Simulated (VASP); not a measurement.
# TiSe2: structure and properties in VASP, part 4 of 7

Aim: relax TiSe2 with PBEsol, compute its properties on that cell and hold them against experiment. The start is a cell from a database of measured crystal structures.

VASP 6.6.1, plane waves and PAW; the level of theory is named at each step.

Still holding for the runs below: This run has no spin polarisation, although Ti can carry a moment.

So far. Step 6 (Band structure (PBEsol)): There is no gap at this level. Step 7 (Density of states (PBEsol)): The finer mesh and the other smearing move the Fermi level by -0.00 eV from the 7×7×4 run, a small shift, which tests the Fermi level alone. Of the states within 0.3 eV of the Fermi level, the largest shares in the PAW spheres are Ti d 51 % and Se p 19 %. The rest lies in smaller channels or between the spheres. The relaxed cell has a = 3.472, c = 5.909 Å (conventional setting).

## Step 8: Zone-centre phonons (PBEsol)

Level of this step: PBEsol, no spin polarisation; plane waves and PAW (Ti_sv, Se) (VASP).

Zone-centre modes test whether the atoms sit at a minimum within this cell. IBRION = 8 takes the force constants from linear response, which needs tightly converged orbitals.

File INCAR:

```
SYSTEM = TiSe2
PREC = Accurate
ENCUT = 400
EDIFF = 1E-08
NELM = 100
ISMEAR = 1
SIGMA = 0.2
LREAL = .FALSE.
ALGO = Normal
GGA = PS
NBANDS = 18
LASPH = .TRUE.
LORBIT = 11
LWAVE = .FALSE.
LCHARG = .FALSE.
KPAR = 2
IBRION = 8
ISIF = 2
```

File POSCAR:

```
TiSe2
1.0
    3.4721689686      0.0000000000      0.0000000000
   -1.7360844843      3.0069865331      0.0000000000
    0.0000000000      0.0000000000      5.9093828376
Ti Se
1 2
Direct
    0.0000000000      0.0000000000      0.0000000000
    0.3333333333      0.6666666667      0.2617671070
    0.6666666667      0.3333333333      0.7382328930
```

File KPOINTS:

```
Automatic mesh
0
Gamma
13 13 7
0 0 0
```

Potentials, in the order of the species: Ti_sv and Se (PBE family, release 64).

Started as:

```bash
$ mpirun -np 2 vasp_std
```

What it wrote:

```text
[... set-up lines as in an earlier step ...]
 entering main loop
       N       E                     dE             d eps       ncg     rms          rms(c)
DAV:   1     0.178295970198E+03    0.17830E+03   -0.10047E+04  4544   0.110E+03
DAV:   2    -0.556977318186E+01   -0.18387E+03   -0.17890E+03  4966   0.305E+02
DAV:   3    -0.218017657239E+02   -0.16232E+02   -0.15873E+02  6344   0.888E+01
DAV:   4    -0.223645482601E+02   -0.56278E+00   -0.56179E+00  6038   0.155E+01
DAV:   5    -0.223815185739E+02   -0.16970E-01   -0.16965E-01  6580   0.240E+00    0.127E+01
DAV:   6    -0.210082722900E+02    0.13732E+01   -0.32218E+01  5110   0.435E+01    0.105E+01
DAV:   7    -0.197280823951E+02    0.12802E+01   -0.20695E+01  5718   0.310E+01    0.491E+00
DAV:   8    -0.195006045642E+02    0.22748E+00   -0.26912E+00  5028   0.128E+01    0.188E+00
DAV:   9    -0.194572460390E+02    0.43359E-01   -0.31791E-01  5208   0.437E+00    0.419E-01
DAV:  10    -0.194580770824E+02   -0.83104E-03   -0.14989E-02  5644   0.969E-01    0.219E-01
DAV:  11    -0.194583639601E+02   -0.28688E-03   -0.11069E-02  6640   0.678E-01    0.187E-01
DAV:  12    -0.194577596449E+02    0.60432E-03   -0.33024E-03  5984   0.383E-01    0.288E-02
DAV:  13    -0.194577680759E+02   -0.84310E-05   -0.49578E-05  5084   0.575E-02    0.166E-02
DAV:  14    -0.194577641950E+02    0.38809E-05   -0.17941E-05  6838   0.285E-02    0.571E-03
DAV:  15    -0.194577638207E+02    0.37429E-06   -0.15094E-06  5244   0.689E-03    0.221E-03
DAV:  16    -0.194577637932E+02    0.27520E-07   -0.22550E-07  5586   0.278E-03    0.604E-04
DAV:  17    -0.194577637730E+02    0.20147E-07   -0.19704E-08  3972   0.997E-04    0.635E-04
DAV:  18    -0.194577637693E+02    0.37608E-08   -0.12709E-08  2884   0.799E-04
   1 F= -.19457764E+02 E0= -.19458025E+02  d E =0.783947E-03
 Linear response reoptimize wavefunctions to high precision
DAV:   1    -0.194577637701E+02   -0.85083E-09   -0.21150E-09  3940   0.308E-04
DAV:   2    -0.194577637701E+02   -0.27740E-10   -0.97852E-11  2774   0.992E-05
 Linear response DOF=           4
 Linear response progress:
  Degree of freedom:   1/  4
       N       E                     dE             d eps       ncg     rms          rms(c)
RMM:   1    -0.722121386347E+00   -0.72212E+00    0.13115E+01 11618   0.133E+02
RMM:   2    -0.689836628342E+00    0.32285E-01   -0.33849E-01 19941   0.473E+00    0.222E-01
RMM:   3    -0.687041445611E+00    0.27952E-02   -0.24639E-02 22827   0.106E+00    0.111E-01
RMM:   4    -0.687087161600E+00   -0.45716E-04   -0.15589E-02 27152   0.498E-01    0.326E-02
RMM:   5    -0.688279638973E+00   -0.11925E-02   -0.97399E-04 28041   0.170E-01    0.140E-02
RMM:   6    -0.688786634221E+00   -0.50700E-03   -0.25122E-04 28444   0.723E-02    0.248E-03
RMM:   7    -0.688812987211E+00   -0.26353E-04   -0.59327E-05 29655   0.330E-02    0.209E-03
RMM:   8    -0.688840918333E+00   -0.27931E-04   -0.23447E-05 29665   0.169E-02    0.980E-04
RMM:   9    -0.688872789978E+00   -0.31872E-04   -0.12955E-05 29952   0.882E-03    0.204E-04
RMM:  10    -0.688874720607E+00   -0.19306E-05   -0.82252E-06 30671   0.518E-03    0.158E-04
RMM:  11    -0.688881374133E+00   -0.66535E-05   -0.68499E-06 29453   0.347E-03    0.718E-05
RMM:  12    -0.688880238871E+00    0.11353E-05   -0.46454E-06 31038   0.249E-03    0.335E-05
RMM:  13    -0.688880620482E+00   -0.38161E-06   -0.36447E-06 30748   0.191E-03    0.305E-05
RMM:  14    -0.688879968322E+00    0.65216E-06   -0.30157E-06 29893   0.157E-03    0.728E-05
RMM:  15    -0.688880974676E+00   -0.10064E-05   -0.21571E-06 27578   0.135E-03    0.333E-05
RMM:  16    -0.688881477867E+00   -0.50319E-06   -0.23448E-06 29439   0.117E-03    0.221E-05
RMM:  17    -0.688881710476E+00   -0.23261E-06   -0.16518E-06 29690   0.104E-03    0.164E-05
RMM:  18    -0.688881900773E+00   -0.19030E-06   -0.21820E-06 29595   0.938E-04    0.129E-05
RMM:  19    -0.688881799538E+00    0.10123E-06   -0.10203E-07 27438   0.859E-04    0.444E-06
RMM:  20    -0.688882140413E+00   -0.34087E-06   -0.24718E-06 29920   0.784E-04    0.364E-06
RMM:  21    -0.688881983407E+00    0.15701E-06   -0.54389E-07 28114   0.725E-04    0.150E-06
RMM:  22    -0.688882056653E+00   -0.73245E-07   -0.95028E-07 31066   0.668E-04    0.609E-06
RMM:  23    -0.688882082788E+00   -0.26135E-07   -0.64971E-07 28234   0.623E-04    0.131E-05
RMM:  24    -0.688882140349E+00   -0.57561E-07   -0.79942E-07 27119   0.585E-04    0.114E-05
RMM:  25    -0.688882108317E+00    0.32031E-07   -0.25504E-07 28503   0.547E-04    0.121E-05
RMM:  26    -0.688882201263E+00   -0.92946E-07   -0.10428E-06 27826   0.516E-04    0.115E-05
 first order change of Fermi-energy  -0.10999E-03
 force on displaced ion       1 direction 1 :  -3.717   0.000   0.000
 Linear response progress:
  Degree of freedom:   2/  4
       N       E                     dE             d eps       ncg     rms          rms(c)
RMM:   1    -0.750031141237E+00   -0.75003E+00    0.19358E+01  4544   0.136E+02
RMM:   2    -0.716089652858E+00    0.33941E-01   -0.32102E-01  7590   0.442E+00    0.240E-01
RMM:   3    -0.713630740154E+00    0.24589E-02   -0.29082E-02  8881   0.105E+00    0.121E-01
RMM:   4    -0.713868882925E+00   -0.23814E-03   -0.18300E-02 10176   0.468E-01    0.438E-02
RMM:   5    -0.714773689425E+00   -0.90481E-03   -0.85849E-04 10794   0.156E-01    0.225E-02
RMM:   6    -0.715325385326E+00   -0.55170E-03   -0.23827E-04 10164   0.712E-02    0.977E-03
RMM:   7    -0.715423453201E+00   -0.98068E-04   -0.61081E-05 10387   0.360E-02    0.248E-03
RMM:   8    -0.715473531878E+00   -0.50079E-04   -0.28699E-05 11559   0.189E-02    0.781E-04
RMM:   9    -0.715470720098E+00    0.28118E-05   -0.19927E-05 11488   0.103E-02    0.404E-04
RMM:  10    -0.715479692493E+00   -0.89724E-05   -0.14406E-05 11437   0.656E-03    0.135E-04
RMM:  11    -0.715481942999E+00   -0.22505E-05   -0.10280E-05 11828   0.463E-03    0.139E-04
RMM:  12    -0.715485999511E+00   -0.40565E-05   -0.60225E-06 10950   0.359E-03    0.755E-05
RMM:  13    -0.715484530214E+00    0.14693E-05   -0.56850E-06 11880   0.289E-03    0.566E-05
RMM:  14    -0.715484522691E+00    0.75231E-08   -0.61032E-06 11409   0.244E-03    0.487E-05
RMM:  15    -0.715484620895E+00   -0.98204E-07   -0.36206E-06 11726   0.211E-03    0.100E-04
RMM:  16    -0.715484767748E+00   -0.14685E-06   -0.31077E-06 11103   0.187E-03    0.109E-04
RMM:  17    -0.715485037724E+00   -0.26998E-06   -0.24143E-06 11249   0.168E-03    0.114E-04
RMM:  18    -0.715485173575E+00   -0.13585E-06   -0.21530E-06 10891   0.152E-03    0.112E-04
 first order change of Fermi-energy   0.15626E-02
 force on displaced ion       1 direction 3 :  -0.000  -0.000 -13.147
 Linear response progress:
  Degree of freedom:   3/  4
       N       E                     dE             d eps       ncg     rms          rms(c)
RMM:   1    -0.802957321699E-01   -0.80296E-01   -0.66433E-03 52340   0.149E+00
RMM:   2    -0.754956969319E-01    0.48000E-02   -0.41481E-03 40382   0.380E-01    0.751E-02
RMM:   3    -0.757879250088E-01   -0.29223E-03   -0.12479E-03 48438   0.153E-01    0.425E-02
RMM:   4    -0.762047902953E-01   -0.41687E-03   -0.34756E-04 48712   0.858E-02    0.838E-03
RMM:   5    -0.762025637352E-01    0.22266E-05   -0.98926E-05 53496   0.369E-02    0.541E-03
RMM:   6    -0.762115030337E-01   -0.89393E-05   -0.17140E-05 53470   0.156E-02    0.167E-03
RMM:   7    -0.762113055269E-01    0.19751E-06   -0.34742E-06 53204   0.721E-03    0.111E-03
RMM:   8    -0.762123441447E-01   -0.10386E-05   -0.21951E-06 52431   0.354E-03    0.669E-04
RMM:   9    -0.762150248471E-01   -0.26807E-05    0.18016E-07 54086   0.196E-03    0.128E-04
RMM:  10    -0.762137895292E-01    0.12353E-05    0.18846E-07 54639   0.106E-03    0.161E-04
RMM:  11    -0.762142605275E-01   -0.47100E-06   -0.68470E-07 54871   0.621E-04    0.341E-05
RMM:  12    -0.762142876638E-01   -0.27136E-07    0.31079E-09 56620   0.373E-04    0.196E-05
RMM:  13    -0.762143199128E-01   -0.32249E-07   -0.16847E-07 56461   0.251E-04    0.845E-06
RMM:  14    -0.762143421400E-01   -0.22227E-07    0.30549E-08 56574   0.191E-04    0.404E-06
RMM:  15    -0.762143379471E-01    0.41929E-08   -0.44079E-08 56314   0.159E-04    0.306E-06
 first order change of Fermi-energy   0.25890E-04
 force on displaced ion       2 direction 1 :  -3.790   0.001   0.000
 Linear response progress:
  Degree of freedom:   4/  4
       N       E                     dE             d eps       ncg     rms          rms(c)
RMM:   1    -0.107596968908E+00   -0.10760E+00    0.12701E-02 11105   0.163E+00
RMM:   2    -0.101650606009E+00    0.59464E-02   -0.40892E-03  9067   0.386E-01    0.123E-01
RMM:   3    -0.101892041017E+00   -0.24144E-03   -0.12205E-03  9073   0.214E-01    0.110E-01
RMM:   4    -0.101928832860E+00   -0.36792E-04   -0.51496E-04  9536   0.142E-01    0.581E-02
RMM:   5    -0.102126105418E+00   -0.19727E-03   -0.15654E-04 10578   0.636E-02    0.138E-02
RMM:   6    -0.102128270550E+00   -0.21651E-05   -0.48994E-05 10813   0.332E-02    0.690E-03
RMM:   7    -0.102131833497E+00   -0.35629E-05   -0.10770E-05 11422   0.147E-02    0.442E-03
RMM:   8    -0.102128914278E+00    0.29192E-05   -0.42835E-06 10496   0.772E-03    0.112E-03
RMM:   9    -0.102132388809E+00   -0.34745E-05   -0.41060E-06 10972   0.395E-03    0.700E-04
RMM:  10    -0.102132416067E+00   -0.27258E-07    0.14241E-06 11370   0.200E-03    0.343E-04
RMM:  11    -0.102132405322E+00    0.10746E-07   -0.66117E-07 11150   0.113E-03    0.134E-04
RMM:  12    -0.102132180053E+00    0.22527E-06    0.29606E-07 11166   0.657E-04    0.124E-04
RMM:  13    -0.102132187993E+00   -0.79406E-08   -0.36582E-07 11205   0.394E-04    0.654E-05
RMM:  14    -0.102132158705E+00    0.29288E-07   -0.42400E-08 11436   0.274E-04    0.263E-05
RMM:  15    -0.102132139276E+00    0.19428E-07   -0.26146E-07 11676   0.193E-04    0.113E-05
RMM:  16    -0.102132134709E+00    0.45671E-08    0.17617E-07 11807   0.150E-04    0.914E-06
RMM:  17    -0.102132130447E+00    0.42624E-08   -0.13512E-07 11201   0.135E-04    0.404E-06
RMM:  18    -0.102132129263E+00    0.11844E-08    0.11660E-07 11688   0.124E-04    0.182E-06
RMM:  19    -0.102132129629E+00   -0.36625E-09   -0.45188E-08 10962   0.119E-04    0.765E-07
 first order change of Fermi-energy   0.11254E+00
 force on displaced ion       2 direction 3 :   0.000  -0.000  -9.092
 Linear response finished
```

Elapsed: 7.1 min, on 2 MPI ranks of Intel Xeon 6975P-C (Granite Rapids), shared host; peak memory 1.9 GiB.

Parts of OUTCAR (step 8):

```text
   k-points           NKPTS =    126   k-points in BZ     NKDIM =    126   number of bands    NBANDS=     18

   NELECT =      24.0000    total number of electrons

  Total        0.0269958      0.0269958      0.0947117      0.0000000     -0.0000000      0.0000000
  in kB        0.7010244      0.7010244      2.4594597      0.0000000     -0.0000000      0.0000000
  external PRESSURE =       1.2871695 kB  Pullay stress =       0.0000000 kB

 POSITION                                       TOTAL-FORCE (eV/Angst)
 -----------------------------------------------------------------------------------
      0.00000      0.00000      0.00000         0.000000      0.000000      0.000000
     -0.00000      2.00466      1.54688         0.000000      0.000000      0.021007
      1.73608      1.00233      4.36250        -0.000000      0.000000     -0.021007
 -----------------------------------------------------------------------------------
    total drift:                               -0.000000     -0.000000      0.000000

 Eigenvectors and eigenvalues of the dynamical matrix
 ----------------------------------------------------

   1 f  =    9.348940 THz    58.741122 2PiTHz  311.847068 cm-1    38.664091 meV
             X         Y         Z           dx          dy          dz
      0.000000  0.000000  0.000000     0.000000    0.000000   -0.876251
     -0.000000  2.004658  1.546882     0.000000    0.000000    0.340723
      1.736084  1.002329  4.362501    -0.000000    0.000000    0.340723

   2 f  =    5.999432 THz    37.695541 2PiTHz  200.119499 cm-1    24.811644 meV
             X         Y         Z           dx          dy          dz
      0.000000  0.000000  0.000000     0.000000   -0.000000   -0.000000
     -0.000000  2.004658  1.546882     0.000000   -0.000000    0.707107
      1.736084  1.002329  4.362501    -0.000000    0.000000   -0.707107

   3 f  =    4.973398 THz    31.248781 2PiTHz  165.894700 cm-1    20.568312 meV
             X         Y         Z           dx          dy          dz
      0.000000  0.000000  0.000000    -0.000002   -0.875856   -0.000000
     -0.000000  2.004658  1.546882     0.000001    0.341231   -0.000000
      1.736084  1.002329  4.362501     0.000001    0.341231    0.000000

   4 f  =    4.973398 THz    31.248781 2PiTHz  165.894700 cm-1    20.568312 meV
             X         Y         Z           dx          dy          dz
      0.000000  0.000000  0.000000     0.875856   -0.000002    0.000000
     -0.000000  2.004658  1.546882    -0.341231    0.000001   -0.000000
      1.736084  1.002329  4.362501    -0.341231    0.000001    0.000000

   5 f  =    4.207471 THz    26.436319 2PiTHz  140.346123 cm-1    17.400694 meV
             X         Y         Z           dx          dy          dz
      0.000000  0.000000  0.000000    -0.000000    0.000000    0.000000
     -0.000000  2.004658  1.546882    -0.000004   -0.707107    0.000000
      1.736084  1.002329  4.362501     0.000004    0.707107    0.000000

   6 f  =    4.207471 THz    26.436319 2PiTHz  140.346123 cm-1    17.400694 meV
             X         Y         Z           dx          dy          dz
      0.000000  0.000000  0.000000     0.000000    0.000000    0.000000
     -0.000000  2.004658  1.546882     0.707107   -0.000004    0.000000
      1.736084  1.002329  4.362501    -0.707107    0.000004    0.000000

   7 f/i=    0.001317 THz     0.008276 2PiTHz    0.043933 cm-1     0.005447 meV
             X         Y         Z           dx          dy          dz
      0.000000  0.000000  0.000000    -0.120298   -0.467339   -0.000000
     -0.000000  2.004658  1.546882    -0.154387   -0.599772   -0.000000
      1.736084  1.002329  4.362501    -0.154387   -0.599772   -0.000000

   8 f/i=    0.001317 THz     0.008276 2PiTHz    0.043933 cm-1     0.005447 meV
             X         Y         Z           dx          dy          dz
      0.000000  0.000000  0.000000     0.467339   -0.120298   -0.000000
     -0.000000  2.004658  1.546882     0.599772   -0.154387   -0.000000
      1.736084  1.002329  4.362501     0.599772   -0.154387   -0.000000

   9 f/i=    0.005187 THz     0.032593 2PiTHz    0.173030 cm-1     0.021453 meV
             X         Y         Z           dx          dy          dz
      0.000000  0.000000  0.000000    -0.000000    0.000000   -0.481855
     -0.000000  2.004658  1.546882    -0.000000    0.000000   -0.619603
      1.736084  1.002329  4.362501    -0.000000    0.000000   -0.619603

 ELASTIC MODULI CONTR FROM IONIC RELAXATION (kBar)
 Direction    XX          YY          ZZ          XY          YZ          ZX
 --------------------------------------------------------------------------------
 XX        -338.5501   -227.5672   -531.8839     -0.0000    183.4148      0.0000
 YY        -227.5672   -338.5501   -531.8839     -0.0000   -183.4148      0.0000
 ZZ        -531.8839   -531.8839   -999.4412     -0.0000      0.0000      0.0000
 XY          -0.0000     -0.0000     -0.0000    -55.4914     -0.0000    167.7786
 YZ         183.4148   -183.4148      0.0000     -0.0000   -606.2372      0.0000
 ZX           0.0000      0.0000      0.0000    167.7786      0.0000   -507.2794
 --------------------------------------------------------------------------------

[... 6 parts as in an earlier step ...]

[... 4 further parts left out ...]
```

Energies printed during the response cycles are not total energies of the cell.

Numbers from this step:

| Quantity | Value |
| --- | --- |
| bands | 18 |
| irreducible k-points | 126 |
| pressure of the cell | 0.1287 GPa |
| largest force of the cell | 0.02101 eV/Å |
| Fermi energy | 5.207 eV |

Modes at Γ, with each element's share of the kinetic energy:

| mode | frequency (cm⁻¹) | symmetry | Ti % | Se % |
| --- | --- | --- | --- | --- |
| 1 | -0.2 | acoustic | 23 | 77 |
| 2 | 0.0 | acoustic | 23 | 77 |
| 3 | 0.0 | acoustic | 23 | 77 |
| 4 | 140.3 | Eg | 0 | 100 |
| 5 | 140.3 | Eg | 0 | 100 |
| 6 | 165.9 | Eu | 77 | 23 |
| 7 | 165.9 | Eu | 77 | 23 |
| 8 | 200.1 | A1g | 0 | 100 |
| 9 | 311.8 | A2u | 77 | 23 |

Displacements in mode 5 (140.3 cm⁻¹), the largest set to 1:
```
Ti1  0.00  0.00  0.00
Se2  0.00 -1.00  0.00
Se3  0.00  1.00  0.00
```

Displacements in mode 9 (311.8 cm⁻¹), the largest set to 1:
```
Ti1  0.00  0.00 -1.00
Se2  0.00  0.00  0.30
Se3  0.00  0.00  0.30
```

The three acoustic modes lie within 0.2 cm⁻¹ of zero, and all others are real. By the characters of their eigenvectors the optical modes sort into (cm⁻¹) Raman active: Eg 140, A1g 200; infrared active: Eu 166, A2u 312. With a centre of inversion no mode is active in both.

(Part 4 of 7 ends here.)

[Lines on the potential files, build, host, timing and source positions are cut from VASP's logs without a mark.]

[Logs are printed without paths, hosts, clocks, repeated set-up lines and the standing remarks that a program may print on its own settings, such as how far it seeks lower states.]

[Hosts, paths, dates, database ids (printed as entryN), source tags and the programs' standing remarks are cut or masked in the printed files.]

[A measured line is paired with the nearest computed mode of its activity, which favours agreement.]

[In band tables of VASP the shares of atoms and orbitals are scaled to a sum of 1 inside the atoms' spheres.]
